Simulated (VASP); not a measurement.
# HfSnIr (P-62m) in VASP: a series of runs

The runs below take HfSnIr through single point, with PBEsol.

Program: VASP 6.6.1. These are calculated values, not measurements. Logs are shortened: lines on timing, memory, paths and dates and some standing lists are left out, and cuts for length are marked.

### Step 1. The cell of the first run

Symmetry: P-62m, No. 189, hexagonal system. The conventional cell has a = 7.297 Å, b = 7.297 Å, c = 3.697 Å, α = 90.00°, β = 90.00°, γ = 120.00°. Hf (site symmetry m2m) has 5 Ir at 2.88 to 2.91 Å and 6 Sn at 3.08 to 3.15 Å and 6 Hf at 3.70 to 3.89 Å within 3.9 Å. Sn (site symmetry m2m) has 4 Ir at 2.69 to 2.70 Å and 6 Hf at 3.08 to 3.15 Å and 2 Sn at 3.38 Å within 3.5 Å. Within 3.7 Å of Ir (site symmetry -6) lie 3 Sn at 2.70 Å and 6 Hf at 2.91 Å and 2 Ir at 3.70 Å. Ir (site symmetry -62m) has 6 Sn at 2.69 Å and 3 Hf at 2.88 Å within 3.5 Å.

### Step 2. Single point, PBEsol

Contents of INCAR:

```
SYSTEM = HfSnIr
PREC = Accurate ; ENCUT = 520
EDIFF = 1E-7 ; ISMEAR = 0
SIGMA = 0.1 ; LREAL = .FALSE.
LASPH = .TRUE. ; NELM = 100
ALGO = Fast ; ISIF = 2
LWAVE = .FALSE. ; LCHARG = .FALSE.
GGA = PS ; NBANDS = 60
```

Contents of KPOINTS:

```
Automatic mesh
0
G
  3 3 6
  0 0 0
```

Contents of POSCAR:

```
HfSnIr
1.0
    7.2970451497      0.0000000000      0.0000000000
   -3.6485225749      6.3194264722      0.0000000000
    0.0000000000      0.0000000000      3.6968057900
Hf Sn Ir
3 3 3
Direct
    0.3943831700      0.3943831700      0.5000000000
    0.6056168300      0.0000000000      0.5000000000
    0.0000000000      0.6056168300      0.5000000000
    0.7324105000      0.7324105000      0.0000000000
    0.2675895000      0.0000000000      0.0000000000
    0.0000000000      0.2675895000      0.0000000000
    0.6666666700      0.3333333300      0.0000000000
    0.3333333300      0.6666666700      0.0000000000
    0.0000000000      0.0000000000      0.5000000000
```

Potentials or basis: VASP PAW PBE potentials, release 64 (Hf_pv, Sn_d, Ir).

On the command line:

```console
$ cat potpaw_PBE.64/Hf_pv/POTCAR potpaw_PBE.64/Sn_d/POTCAR potpaw_PBE.64/Ir/POTCAR > POTCAR
$ mpirun -np 1 vasp_std > vasp.out
```

OUTCAR:

```text
SYSTEM = HfSnIr
   PREC = Accurate
   ENCUT = 520
   EDIFF = 1E-7
   ISMEAR = 0
   LREAL = .FALSE.
   LASPH = .TRUE.
   NELM = 100
   ISIF = 2
   GGA = PS

 ion  position               nearest neighbor table
   1  0.394  0.394  0.500-   9 2.88   7 2.91   7 2.91   8 2.91   8 2.91   4 3.08   4 3.08   6 3.15
                             6 3.15   5 3.15   5 3.15
   2  0.606  0.000  0.500-   9 2.88   7 2.91   7 2.91   8 2.91   8 2.91   5 3.08   5 3.08   6 3.15
                             6 3.15   4 3.15   4 3.15
   3  0.000  0.606  0.500-   9 2.88   8 2.91   8 2.91   7 2.91   7 2.91   6 3.08   6 3.08   5 3.15
                             5 3.15   4 3.15   4 3.15
   4  0.732  0.732  0.000-   9 2.69   9 2.69   8 2.70   7 2.70   1 3.08   1 3.08   3 3.15   3 3.15
                             2 3.15   2 3.15   5 3.38   6 3.38
   5  0.268  0.000  0.000-   9 2.69   9 2.69   8 2.70   7 2.70   2 3.08   2 3.08   3 3.15   3 3.15
                             1 3.15   1 3.15   4 3.38   6 3.38
   6  0.000  0.268  0.000-   9 2.69   9 2.69   7 2.70   8 2.70   3 3.08   3 3.08   2 3.15   2 3.15
                             1 3.15   1 3.15   4 3.38   5 3.38
   7  0.667  0.333  0.000-   6 2.70   5 2.70   4 2.70   2 2.91   2 2.91   3 2.91   3 2.91   1 2.91
                             1 2.91
   8  0.333  0.667  0.000-   5 2.70   6 2.70   4 2.70   3 2.91   3 2.91   2 2.91   2 2.91   1 2.91
                             1 2.91
   9  0.000  0.000  0.500-   4 2.69   4 2.69   5 2.69   5 2.69   6 2.69   6 2.69   1 2.88   2 2.88
                             3 2.88

  LATTYP: Found a hexagonal cell.
 ALAT       =     7.2970451497
 C/A-ratio  =     0.5066168174

  Lattice vectors:

 A1 = (   7.2970451497,   0.0000000000,   0.0000000000)
 A2 = (  -3.6485225749,   6.3194264722,   0.0000000000)
 A3 = (   0.0000000000,   0.0000000000,   3.6968057900)

Analysis of symmetry for initial positions (statically):
=====================================================================
 Subroutine PRICEL returns:
 Original cell was already a primitive cell.

 Routine SETGRP: Setting up the symmetry group for a
 hexagonal supercell.

 Subroutine GETGRP returns: Found 12 space group operations
 (whereof 12 operations were pure point group operations)
 out of a pool of 24 trial point group operations.

The static configuration has the point symmetry D_3h.

Analysis of symmetry for dynamics (positions and initial velocities):
=====================================================================
 Subroutine PRICEL returns:
 Original cell was already a primitive cell.

 Routine SETGRP: Setting up the symmetry group for a
 hexagonal supercell.

 Subroutine GETGRP returns: Found 12 space group operations
 (whereof 12 operations were pure point group operations)
 out of a pool of 24 trial point group operations.

The dynamic configuration has the point symmetry D_3h.

 Subroutine INISYM returns: Found 12 space group operations
 (whereof 12 operations are pure point group operations),
 and found     1 'primitive' translations

----------------------------------------------------------------------------------------

                                     Primitive cell

  volume of cell :     170.4713

  direct lattice vectors                    reciprocal lattice vectors
     7.297045150  0.000000000  0.000000000     0.137041772  0.079121104  0.000000000
    -3.648522575  6.319426472  0.000000000     0.000000000  0.158242208  0.000000000
     0.000000000  0.000000000  3.696805790     0.000000000  0.000000000  0.270503796

  length of vectors
     7.297045150  7.297045150  3.696805790     0.158242208  0.158242208  0.270503796

  position of ions in fractional coordinates (direct lattice)
     0.394383170  0.394383170  0.500000000
     0.605616830  0.000000000  0.500000000
     0.000000000  0.605616830  0.500000000
     0.732410500  0.732410500  0.000000000
     0.267589500  0.000000000  0.000000000
     0.000000000  0.267589500  0.000000000
     0.666666670  0.333333330  0.000000000
     0.333333330  0.666666670  0.000000000
     0.000000000  0.000000000  0.500000000

  ion indices of the primitive-cell ions
   primitive index   ion index
                 1           1
                 2           2
                 3           3
                 4           4
                 5           5
                 6           6
                 7           7
                 8           8
                 9           9

----------------------------------------------------------------------------------------

 KPOINTS: Automatic mesh

Automatic generation of k-mesh.
 Grid dimensions read from file:
 generate k-points for:    3    3    6

 Generating k-lattice:

  Cartesian coordinates                     Fractional coordinates (reciprocal lattice)
     0.045680591  0.026373701  0.000000000     0.333333333  0.000000000  0.000000000
     0.000000000  0.052747403  0.000000000     0.000000000  0.333333333  0.000000000
     0.000000000  0.000000000  0.045083966     0.000000000  0.000000000  0.166666667

  Length of vectors
     0.052747403  0.052747403  0.045083966

  Shift w.r.t. Gamma in fractional coordinates (k-lattice)
     0.000000000  0.000000000  0.000000000

 Subroutine IBZKPT returns following result:
 ===========================================

 Found     12 irreducible k-points:

 Following reciprocal coordinates:
            Coordinates               Weight
  0.000000  0.000000  0.000000      1.000000
  0.333333  0.000000  0.000000      6.000000
  0.333333  0.333333  0.000000      2.000000
  0.000000  0.000000  0.166667      2.000000
  0.333333  0.000000  0.166667     12.000000
  0.333333  0.333333  0.166667      4.000000
  0.000000  0.000000  0.333333      2.000000
  0.333333  0.000000  0.333333     12.000000
  0.333333  0.333333  0.333333      4.000000
  0.000000  0.000000  0.500000      1.000000
  0.333333  0.000000  0.500000      6.000000
  0.333333  0.333333  0.500000      2.000000
   k-points           NKPTS =     12   k-points in BZ     NKDIM =     12   number of bands    NBANDS=     60
   number of dos      NEDOS =    301   number of ions     NIONS =      9
   total plane-waves  NPLWV =  81648
   dimension x,y,z NGX =    54 NGY =   54 NGZ =   28
   dimension x,y,z NGXF=   108 NGYF=  108 NGZF=   56
   ions per type =               3   3   3
   NGX,Y,Z   is equivalent  to a cutoff of  12.30, 12.30, 12.59 a.u.
   NGXF,Y,Z  is equivalent  to a cutoff of  24.61, 24.61, 25.18 a.u.
 SYSTEM =  HfSnIr
   PREC   = accura    normal or accurate (medium, high low for compatibility)
   ISTART =      0    job   : 0-new  1-cont  2-samecut
   ICHARG =      2    charge: 1-file 2-atom 10-const
   ISPIN  =      1    spin polarized calculation?
   LNONCOLLINEAR =      F non collinear calculations
   LSORBIT =      F    spin-orbit coupling
   LASPH  =      T    aspherical Exc in radial PAW
   ENCUT  =  520.0 eV  38.22 Ry    6.18 a.u.  13.57 13.57  6.87*2*pi/ulx,y,z
   NELM   =    100;   NELMIN=  2; NELMDL= -5     # of ELM steps
   EDIFF  = 0.1E-06   stopping-criterion for ELM
   LREAL  =      F    real-space projection
   EDIFFG = 0.1E-05   stopping-criterion for IOM
   NSW    =      0    number of steps for IOM
   IBRION =     -1    ionic relax: 0-MD 1-quasi-New 2-CG
   NFREE  =      0    steps in history (QN), initial steepest desc. (CG)
   ISIF   =      2    stress and relaxation
   ISYM   =      2    0-nonsym 1-usesym 2-fastsym
   POTIM  = 0.5000    time-step for ionic-motion
   TEBEG  =    0.0;   TEEND  =   0.0 temperature during run
   PSTRESS=    0.0 pullay stress
   NELECT =      99.0000    total number of electrons
   NUPDOWN=      -1.0000    fix difference up-down
   EMIN   =  10.00;   EMAX   =-10.00  energy-range for DOS
   EFERMI =   0.00;   METHOD = LEGACY
   ISMEAR =     0;   SIGMA  =   0.10  broadening in eV -4-tet -1-fermi 0-gaus
   EFERMI_NEDOS =   21; number of points for ismear=-14 and -15
   IALGO  =     68    algorithm
   IMIX   =      4    mixing-type and parameters
     AMIX     =   0.40;   BMIX     =  1.00
     AMIX_MAG =   1.60;   BMIX_MAG =  1.00
  volume/ion in A,a.u.               =      18.94       127.82
  Fermi-wavevector in a.u.,A,eV,Ry     =   1.365849  2.581081 25.382271  1.865544
  Thomas-Fermi vector in A             =   2.492042
   LORBIT       =      0    0 simple, 1 ext, 2 COOP (PROOUT), +10 PAW based schemes
   GGA     = PS    functional components
   LHFCALC =     F    Hartree Fock is set to
   AEXX    =    0.0000 exact exchange contribution
   IVDW    =     0    specifies the selected vdW correction
   LEPSILON=     F    determine dielectric tensor
   LRPA    =     F    only Hartree local field effects (RPA)
 non-spin polarized calculation
 RMM-DIIS sequential band-by-band and
 Gauss-broadening in eV      SIGMA  =   0.10
  energy-cutoff  :      520.00
  volume of cell :      170.47
 maximum number of plane-waves:      4615
 NGX is ok and might be reduce to    54
   NGX = 27   NGY = 27   NGZ = 13

 number of electron      98.9999979 magnetization

 Free energy of the ion-electron system (eV)
  ---------------------------------------------------
  ext. energy  EPLUGINS =         0.00000000
  ---------------------------------------------------
  free energy    TOTEN  =       -80.21304230 eV

  energy without entropy =      -80.18963346  energy(sigma->0) =      -80.20133788

 E-fermi :   8.7804     XC(G=0): -12.2517

 val. band max:        8.7575450843   @ k =   0.0000   0.0000   0.0000
 cond. band min:       8.8053444100   @ k =   0.3333   0.0000   0.3333
 fundamental gap:      0.0477993257
 Fermi energy:         8.7803887724

 k-point     1 :       0.0000    0.0000    0.0000
  band No.  band energies     occupation
      1     -22.7446      2.00000
      2     -22.7446      2.00000
      3     -22.7299      2.00000
      4     -22.6869      2.00000
      5     -22.6801      2.00000
      6     -22.6795      2.00000
[... 745 lines left out ...]
     59      11.3125      0.00000
     60      11.4653      0.00000

------------------------ aborting loop because EDIFF is reached ----------------------------------------

  FORCE on cell =-STRESS in cart. coord.  units (eV):
  Direction    XX          YY          ZZ          XY          YZ          ZX
  --------------------------------------------------------------------------------------
  -------------------------------------------------------------------------------------
  Total       -3.1622569     -3.1622569     -3.7803514      0.0000000      0.0000000      0.0000000
  in kB      -29.7205194    -29.7205194    -35.5296903      0.0000000      0.0000000      0.0000000
  external PRESSURE =     -31.6569097 kB  Pullay stress =       0.0000000 kB

 VOLUME and BASIS-vectors are now :
 -----------------------------------------------------------------------------
  energy-cutoff  :      520.00
  volume of cell :      170.47
      direct lattice vectors                 reciprocal lattice vectors
     7.297045150  0.000000000  0.000000000     0.137041772  0.079121104  0.000000000
    -3.648522575  6.319426472  0.000000000     0.000000000  0.158242208  0.000000000
     0.000000000  0.000000000  3.696805790     0.000000000  0.000000000  0.270503796

 POSITION                                       TOTAL-FORCE (eV/Angst)
 -----------------------------------------------------------------------------------
      1.43892      2.49228      1.84840        -0.009371     -0.016231      0.000000
      4.41921      0.00000      1.84840         0.018742      0.000000      0.000000
     -2.20961      3.82715      1.84840        -0.009371      0.016231      0.000000
      2.67222      4.62841      0.00000         0.013470      0.023331     -0.000000
      1.95261      0.00000      0.00000        -0.026940      0.000000     -0.000000
     -0.97631      1.69101      0.00000         0.013470     -0.023331      0.000000
      3.64852      2.10648      0.00000         0.000000     -0.000000      0.000000
     -0.00000      4.21295      0.00000        -0.000000     -0.000000      0.000000
      0.00000      0.00000      1.84840         0.000000     -0.000000      0.000000
 -----------------------------------------------------------------------------------
    total drift:                                0.000000      0.000000      0.000000

  FREE ENERGIE OF THE ION-ELECTRON SYSTEM (eV)
  ---------------------------------------------------
  free  energy   TOTEN  =       -80.2130423028 eV

  energy  without entropy=      -80.1896334590  energy(sigma->0) =      -80.20133788
```

It took 1.8 min on 1 thread of Intel Xeon 6975P-C (Granite Rapids), shared host; peak memory 0.34 GiB.

Results:

| Quantity | Value |
| --- | --- |
| Free energy | -80.2130 eV |
| Pressure | -3.2 GPa |
| Largest force | 0.027 eV/Å |
| Band gap on the k mesh | zero (an odd number of electrons rules out a gap without spin polarisation) |

Forces in eV/Å, atoms in the order of the input:
```
Hf  -0.009 -0.016  0.000
Hf   0.019  0.000  0.000
Hf  -0.009  0.016  0.000
Sn   0.013  0.023  0.000
Sn  -0.027  0.000  0.000
Sn   0.013 -0.023  0.000
Ir   0.000  0.000  0.000
Ir   0.000  0.000  0.000
Ir   0.000  0.000  0.000
```

Stress tensor (GPa, compression positive):
```
-2.97  0.00  0.00
 0.00 -2.97  0.00
 0.00  0.00 -3.55
```

Caveat: the cell stands under tension; the PAW data sets were made with another functional, which shifts forces and pressure a little; spin-orbit coupling is left out, which moves the levels of the heavy elements.

(Continued in part 2 of 2.)
